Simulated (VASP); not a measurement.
# ZnAg (Pm-3m) in VASP: relaxation of cell and atoms with r2SCAN

Aim: the relaxation of cell and atoms of ZnAg with r2SCAN.

Everything below comes from runs of VASP 6.6.1. Logs are shortened: lines on timing, memory, paths and dates and some standing lists are left out, and cuts for length are marked.

## Step 1: The cell of the first run

The structure is cubic, space group Pm-3m (No. 221). The conventional cell has a = 3.156 Å, b = 3.156 Å, c = 3.156 Å, α = 90.00°, β = 90.00°, γ = 90.00°. Within 3.6 Å of Zn (site symmetry m-3m) lie 8 Ag at 2.73 Å and 6 Zn at 3.16 Å. Within 3.6 Å of Ag (site symmetry m-3m) lie 8 Zn at 2.73 Å and 6 Ag at 3.16 Å.

## Step 2: Relaxation of cell and atoms, r2SCAN

POSCAR reads:

```
ZnAg
1.0
    3.1560000000      0.0000000000      0.0000000000
    0.0000000000      3.1560000000      0.0000000000
    0.0000000000      0.0000000000      3.1560000000
Zn Ag
1 1
Direct
    0.5000000000      0.5000000000      0.5000000000
    0.0000000000      0.0000000000      0.0000000000
```

INCAR.step1 reads:

```
SYSTEM = ZnAg
PREC = Accurate
ENCUT = 600
ISMEAR = 0
SIGMA = 0.1
LREAL = .False.
LASPH = .True.
NELM = 80
GGA = PE
ALGO = Normal
EDIFF = 1E-4
LWAVE = .True.
LCHARG = .False.
```

INCAR.step2 reads:

```
SYSTEM = ZnAg
PREC = Accurate
ENCUT = 600
EDIFF = 1E-6
ISMEAR = 0
SIGMA = 0.1
LREAL = .False.
LASPH = .True.
NELM = 80
ALGO = Normal
ISIF = 3
LWAVE = .False.
LCHARG = .False.
METAGGA = R2SCAN
LMIXTAU = .True.
IBRION = 2
NSW = 100
EDIFFG = -0.005
ISTART = 1
```

KPOINTS reads:

```
Automatic mesh
0
Gamma
  14 14 14
  0 0 0
```

Potentials or basis: VASP PAW PBE potentials, release 64 (Zn, Ag).

Started as:

```bash
cat potpaw_PBE.64/Zn/POTCAR potpaw_PBE.64/Ag/POTCAR > POTCAR
cp INCAR.step1 INCAR
mpirun -np 1 vasp_std > vasp.out
cp INCAR.step2 INCAR
mpirun -np 1 vasp_std > vasp.out
```

OUTCAR:

```text
SYSTEM = ZnAg
   PREC = Accurate
   ENCUT = 600
   EDIFF = 1E-6
   ISMEAR = 0
   LREAL = .False.
   LASPH = .True.
   NELM = 80
   ISIF = 3
   METAGGA = R2SCAN
   IBRION = 2
   NSW = 100
   EDIFFG = -0.005
   ISTART = 1

 ion  position               nearest neighbor table
   1  0.500  0.500  0.500-   2 2.73   2 2.73   2 2.73   2 2.73   2 2.73   2 2.73   2 2.73   2 2.73

   2  0.000  0.000  0.000-   1 2.73   1 2.73   1 2.73   1 2.73   1 2.73   1 2.73   1 2.73   1 2.73

  LATTYP: Found a simple cubic cell.
 ALAT       =     3.1560000000

  Lattice vectors:

 A1 = (   3.1560000000,   0.0000000000,   0.0000000000)
 A2 = (   0.0000000000,   3.1560000000,   0.0000000000)
 A3 = (   0.0000000000,   0.0000000000,   3.1560000000)

Analysis of symmetry for initial positions (statically):
=====================================================================
 Subroutine PRICEL returns:
 Original cell was already a primitive cell.

 Routine SETGRP: Setting up the symmetry group for a
 simple cubic supercell.

 Subroutine GETGRP returns: Found 48 space group operations
 (whereof 48 operations were pure point group operations)
 out of a pool of 48 trial point group operations.

The static configuration has the point symmetry O_h .

Analysis of symmetry for dynamics (positions and initial velocities):
=====================================================================
 Subroutine PRICEL returns:
 Original cell was already a primitive cell.

 Routine SETGRP: Setting up the symmetry group for a
 simple cubic supercell.

 Subroutine GETGRP returns: Found 48 space group operations
 (whereof 48 operations were pure point group operations)
 out of a pool of 48 trial point group operations.

The dynamic configuration has the point symmetry O_h .

 Subroutine INISYM returns: Found 48 space group operations
 (whereof 48 operations are pure point group operations),
 and found     1 'primitive' translations

----------------------------------------------------------------------------------------

                                     Primitive cell

  volume of cell :      31.4348

  direct lattice vectors                    reciprocal lattice vectors
     3.156000000  0.000000000  0.000000000     0.316856781  0.000000000  0.000000000
     0.000000000  3.156000000  0.000000000     0.000000000  0.316856781  0.000000000
     0.000000000  0.000000000  3.156000000     0.000000000  0.000000000  0.316856781

  length of vectors
     3.156000000  3.156000000  3.156000000     0.316856781  0.316856781  0.316856781

  position of ions in fractional coordinates (direct lattice)
     0.500000000  0.500000000  0.500000000
     0.000000000  0.000000000  0.000000000

  ion indices of the primitive-cell ions
   primitive index   ion index
                 1           1
                 2           2

----------------------------------------------------------------------------------------

 KPOINTS: Automatic mesh

Automatic generation of k-mesh.
 Grid dimensions read from file:
 generate k-points for:   14   14   14

 Generating k-lattice:

  Cartesian coordinates                     Fractional coordinates (reciprocal lattice)
     0.022632627  0.000000000  0.000000000     0.071428571  0.000000000  0.000000000
     0.000000000  0.022632627  0.000000000     0.000000000  0.071428571  0.000000000
     0.000000000  0.000000000  0.022632627     0.000000000  0.000000000  0.071428571

  Length of vectors
     0.022632627  0.022632627  0.022632627

  Shift w.r.t. Gamma in fractional coordinates (k-lattice)
     0.000000000  0.000000000  0.000000000

 Subroutine IBZKPT returns following result:
 ===========================================

 Found    120 irreducible k-points:

 Following reciprocal coordinates:
            Coordinates               Weight
  0.000000  0.000000  0.000000      1.000000
  0.071429  0.000000  0.000000      6.000000
  0.142857  0.000000  0.000000      6.000000
  0.214286  0.000000  0.000000      6.000000
  0.285714  0.000000  0.000000      6.000000
  0.357143  0.000000  0.000000      6.000000
[... 16 lines left out ...]
  0.285714  0.214286  0.000000     24.000000
  0.357143  0.214286  0.000000     24.000000
 [... further k-points ...]
   k-points           NKPTS =    120   k-points in BZ     NKDIM =    120   number of bands    NBANDS=     15
   number of dos      NEDOS =    301   number of ions     NIONS =      2
   total plane-waves  NPLWV =  21952
   dimension x,y,z NGX =    28 NGY =   28 NGZ =   28
   dimension x,y,z NGXF=    56 NGYF=   56 NGZF=   56
   ions per type =               1   1
   NGX,Y,Z   is equivalent  to a cutoff of  14.75, 14.75, 14.75 a.u.
   NGXF,Y,Z  is equivalent  to a cutoff of  29.50, 29.50, 29.50 a.u.
 SYSTEM =  ZnAg
   PREC   = accura    normal or accurate (medium, high low for compatibility)
   ISTART =      1    job   : 0-new  1-cont  2-samecut
   ICHARG =      0    charge: 1-file 2-atom 10-const
   ISPIN  =      1    spin polarized calculation?
   LNONCOLLINEAR =      F non collinear calculations
   LSORBIT =      F    spin-orbit coupling
   LASPH  =      T    aspherical Exc in radial PAW
   ENCUT  =  600.0 eV  44.10 Ry    6.64 a.u.   6.30  6.30  6.30*2*pi/ulx,y,z
   NELM   =     80;   NELMIN=  2; NELMDL=  0     # of ELM steps
   EDIFF  = 0.1E-05   stopping-criterion for ELM
   LREAL  =      F    real-space projection
   EDIFFG = -.5E-02   stopping-criterion for IOM
   NSW    =    100    number of steps for IOM
   IBRION =      2    ionic relax: 0-MD 1-quasi-New 2-CG
   NFREE  =      1    steps in history (QN), initial steepest desc. (CG)
   ISIF   =      3    stress and relaxation
   ISYM   =      2    0-nonsym 1-usesym 2-fastsym
   POTIM  = 0.5000    time-step for ionic-motion
   TEBEG  =    0.0;   TEEND  =   0.0 temperature during run
   PSTRESS=    0.0 pullay stress
   NELECT =      23.0000    total number of electrons
   NUPDOWN=      -1.0000    fix difference up-down
   EMIN   =  10.00;   EMAX   =-10.00  energy-range for DOS
   EFERMI =   0.00;   METHOD = LEGACY
   ISMEAR =     0;   SIGMA  =   0.10  broadening in eV -4-tet -1-fermi 0-gaus
   EFERMI_NEDOS =   21; number of points for ismear=-14 and -15
   IALGO  =     38    algorithm
   IMIX   =      4    mixing-type and parameters
     AMIX     =   0.40;   BMIX     =  1.00
     AMIX_MAG =   1.60;   BMIX_MAG =  1.00
  volume/ion in A,a.u.               =      15.72       106.07
  Fermi-wavevector in a.u.,A,eV,Ry     =   1.475187  2.787699 29.608687  2.176177
  Thomas-Fermi vector in A             =   2.589867
   LORBIT       =      0    0 simple, 1 ext, 2 COOP (PROOUT), +10 PAW based schemes
   METAGGA = R2SCAN    functional components
   LHFCALC =     F    Hartree Fock is set to
   AEXX    =    0.0000 exact exchange contribution
   IVDW    =     0    specifies the selected vdW correction
   LEPSILON=     F    determine dielectric tensor
   LRPA    =     F    only Hartree local field effects (RPA)
 conjugate gradient relaxation of ions
 non-spin polarized calculation
 Gauss-broadening in eV      SIGMA  =   0.10
  energy-cutoff  :      600.00
  volume of cell :       31.43
 maximum number of plane-waves:      1070
 NGX is ok and might be reduce to    28
   NGX = 13   NGY = 13   NGZ = 13

--------------------------------------- Ionic step        1  -------------------------------------------

 number of electron      22.9999989 magnetization

 Free energy of the ion-electron system (eV)
  ---------------------------------------------------
  ext. energy  EPLUGINS =         0.00000000
  ---------------------------------------------------
  free energy    TOTEN  =       -30.32319194 eV

  energy without entropy =      -30.32151416  energy(sigma->0) =      -30.32235305

------------------------ aborting loop because EDIFF is reached ----------------------------------------

  FORCE on cell =-STRESS in cart. coord.  units (eV):
  Direction    XX          YY          ZZ          XY          YZ          ZX
  --------------------------------------------------------------------------------------
  -------------------------------------------------------------------------------------
  Total       -0.2844038     -0.2844038     -0.2844038      0.0000000      0.0000000      0.0000000
  in kB      -14.4955623    -14.4955623    -14.4955623      0.0000000      0.0000000      0.0000000
  external PRESSURE =     -14.4955623 kB  Pullay stress =       0.0000000 kB
[... 93 lines left out ...]
  energy  without entropy=      -30.3238013191  energy(sigma->0) =      -30.32458586

--------------------------------------- Ionic step        4  -------------------------------------------

 number of electron      23.0000000 magnetization

 Free energy of the ion-electron system (eV)
  ---------------------------------------------------
  ext. energy  EPLUGINS =         0.00000000
  ---------------------------------------------------
  free energy    TOTEN  =       -30.32536109 eV

  energy without entropy =      -30.32378409  energy(sigma->0) =      -30.32457259

 E-fermi :   6.4620     XC(G=0): -13.1589

 val. band max:        6.3916701030   @ k =   0.5000   0.5000   0.2143
 cond. band min:       6.4808804203   @ k =   0.4286   0.3571   0.2143
 fundamental gap:      0.0892103173
 Fermi energy:         6.4620226836

 k-point     1 :       0.0000    0.0000    0.0000
  band No.  band energies     occupation
      1      -3.5075      2.00000
      2      -1.9366      2.00000
      3      -1.9366      2.00000
      4      -1.2959      2.00000
      5      -1.2959      2.00000
      6      -1.2959      2.00000
      7       0.6024      2.00000
      8       0.6024      2.00000
      9       1.7969      2.00000
     10       1.7969      2.00000
     11       1.7969      2.00000
     12      12.1262      0.00000
     13      12.1262      0.00000
     14      12.1262      0.00000
     15      17.6216      0.00000
[... 397 lines left out ...]
 k-point    24 :       0.3571    0.2143    0.0000
  band No.  band energies     occupation
      1      -1.7980      2.00000
      2      -1.6465      2.00000
      3      -1.4419      2.00000
      4      -1.3889      2.00000
      5      -1.2859      2.00000
      6      -0.5617      2.00000
      7       0.5402      2.00000
      8       0.8224      2.00000
      9       1.2515      2.00000
     10       1.5448      2.00000
     11       1.6532      2.00000
     12       5.8293      2.00000
     13      10.7770      0.00000
     14      15.6473      0.00000
     15      16.1398      0.00000

 [... further k-points ...]

------------------------ aborting loop because EDIFF is reached ----------------------------------------

  FORCE on cell =-STRESS in cart. coord.  units (eV):
  Direction    XX          YY          ZZ          XY          YZ          ZX
  --------------------------------------------------------------------------------------
  -------------------------------------------------------------------------------------
  Total       -0.0095023     -0.0095023     -0.0095023     -0.0000000     -0.0000000     -0.0000000
  in kB       -0.4908479     -0.4908479     -0.4908479     -0.0000000     -0.0000000     -0.0000000
  external PRESSURE =      -0.4908479 kB  Pullay stress =       0.0000000 kB
[... 17 lines left out ...]
  FREE ENERGIE OF THE ION-ELECTRON SYSTEM (eV)
  ---------------------------------------------------
  free  energy   TOTEN  =       -30.3253610872 eV

  energy  without entropy=      -30.3237840924  energy(sigma->0) =      -30.32457259

 reached required accuracy - stopping structural energy minimisation
```

It took 5.2 min on 1 thread of Intel Xeon 6975P-C (Granite Rapids), shared host; peak memory 0.23 GiB.

What came out:

```
Free energy                           : -30.3254 eV
Relaxed volume                        : 15.51 Å³/atom
Relaxed cell                          : a = 3.142 Å, b = 3.142 Å, c = 3.142 Å, α = 90.00°, β = 90.00°, γ = 90.00°
Space group after relaxing (to 0.1 Å) : Pm-3m (No. 221)
Energy gained by relaxing             : 1.1 meV/atom
Ionic steps                           : 4
Pressure after relaxing               : 0.0 GPa
Band gap on the k mesh                : zero (an odd number of electrons rules out a gap without spin polarisation)
```

The path:
| step | energy change (eV) | largest force (eV/Å) | pressure (GPa) | volume (Å³) |
| --- | --- | --- | --- | --- |
| 1 | 0.0000 | 0.0000 | -1.45 | 31.43 |
| 2 | -0.0017 | 0.0000 | 0.90 | 30.79 |
| 3 | -0.0022 | 0.0000 | 0.12 | 30.98 |
| 4 | -0.0022 | 0.0000 | -0.05 | 31.02 |

Final structure:
```cif
data_structure
_symmetry_space_group_name_H-M 'P 1'
_symmetry_Int_Tables_number 1
_cell_length_a 3.1419
_cell_length_b 3.1419
_cell_length_c 3.1419
_cell_angle_alpha 90.000
_cell_angle_beta 90.000
_cell_angle_gamma 90.000
_cell_volume 31.02
loop_
_atom_site_label
_atom_site_type_symbol
_atom_site_fract_x
_atom_site_fract_y
_atom_site_fract_z
_atom_site_occupancy
Zn1 Zn 0.50000 0.50000 0.50000 1
Ag1 Ag 0.00000 0.00000 0.00000 1
```

Levels at points of the mesh, in eV from the Fermi level:
| k point | band 8 | band 9 | band 10 | band 11 | band 12 | band 13 | band 14 | band 15 |
| --- | --- | --- | --- | --- | --- | --- | --- | --- |
| (0.00, 0.00, 0.00) | -5.86 | -4.67 | -4.67 | -4.67 | 5.66 | 5.66 | 5.66 | 11.16 |
| (0.50, 0.00, 0.00) | -5.51 | -5.51 | -5.45 | -4.80 | -2.83 | 11.10 | 11.10 | 11.20 |
| (0.50, 0.50, 0.00) | -4.87 | -4.87 | -4.30 | -1.78 | -1.78 | 1.56 | 2.38 | 11.50 |
| (0.50, 0.50, 0.50) | -6.66 | -4.27 | -4.27 | 2.05 | 4.27 | 4.27 | 4.27 | 4.85 |

Caveat: the PAW data sets were made with another functional, which shifts forces and pressure a little.

The gap in the log of VASP goes by the Fermi energy; the results here count the filled bands.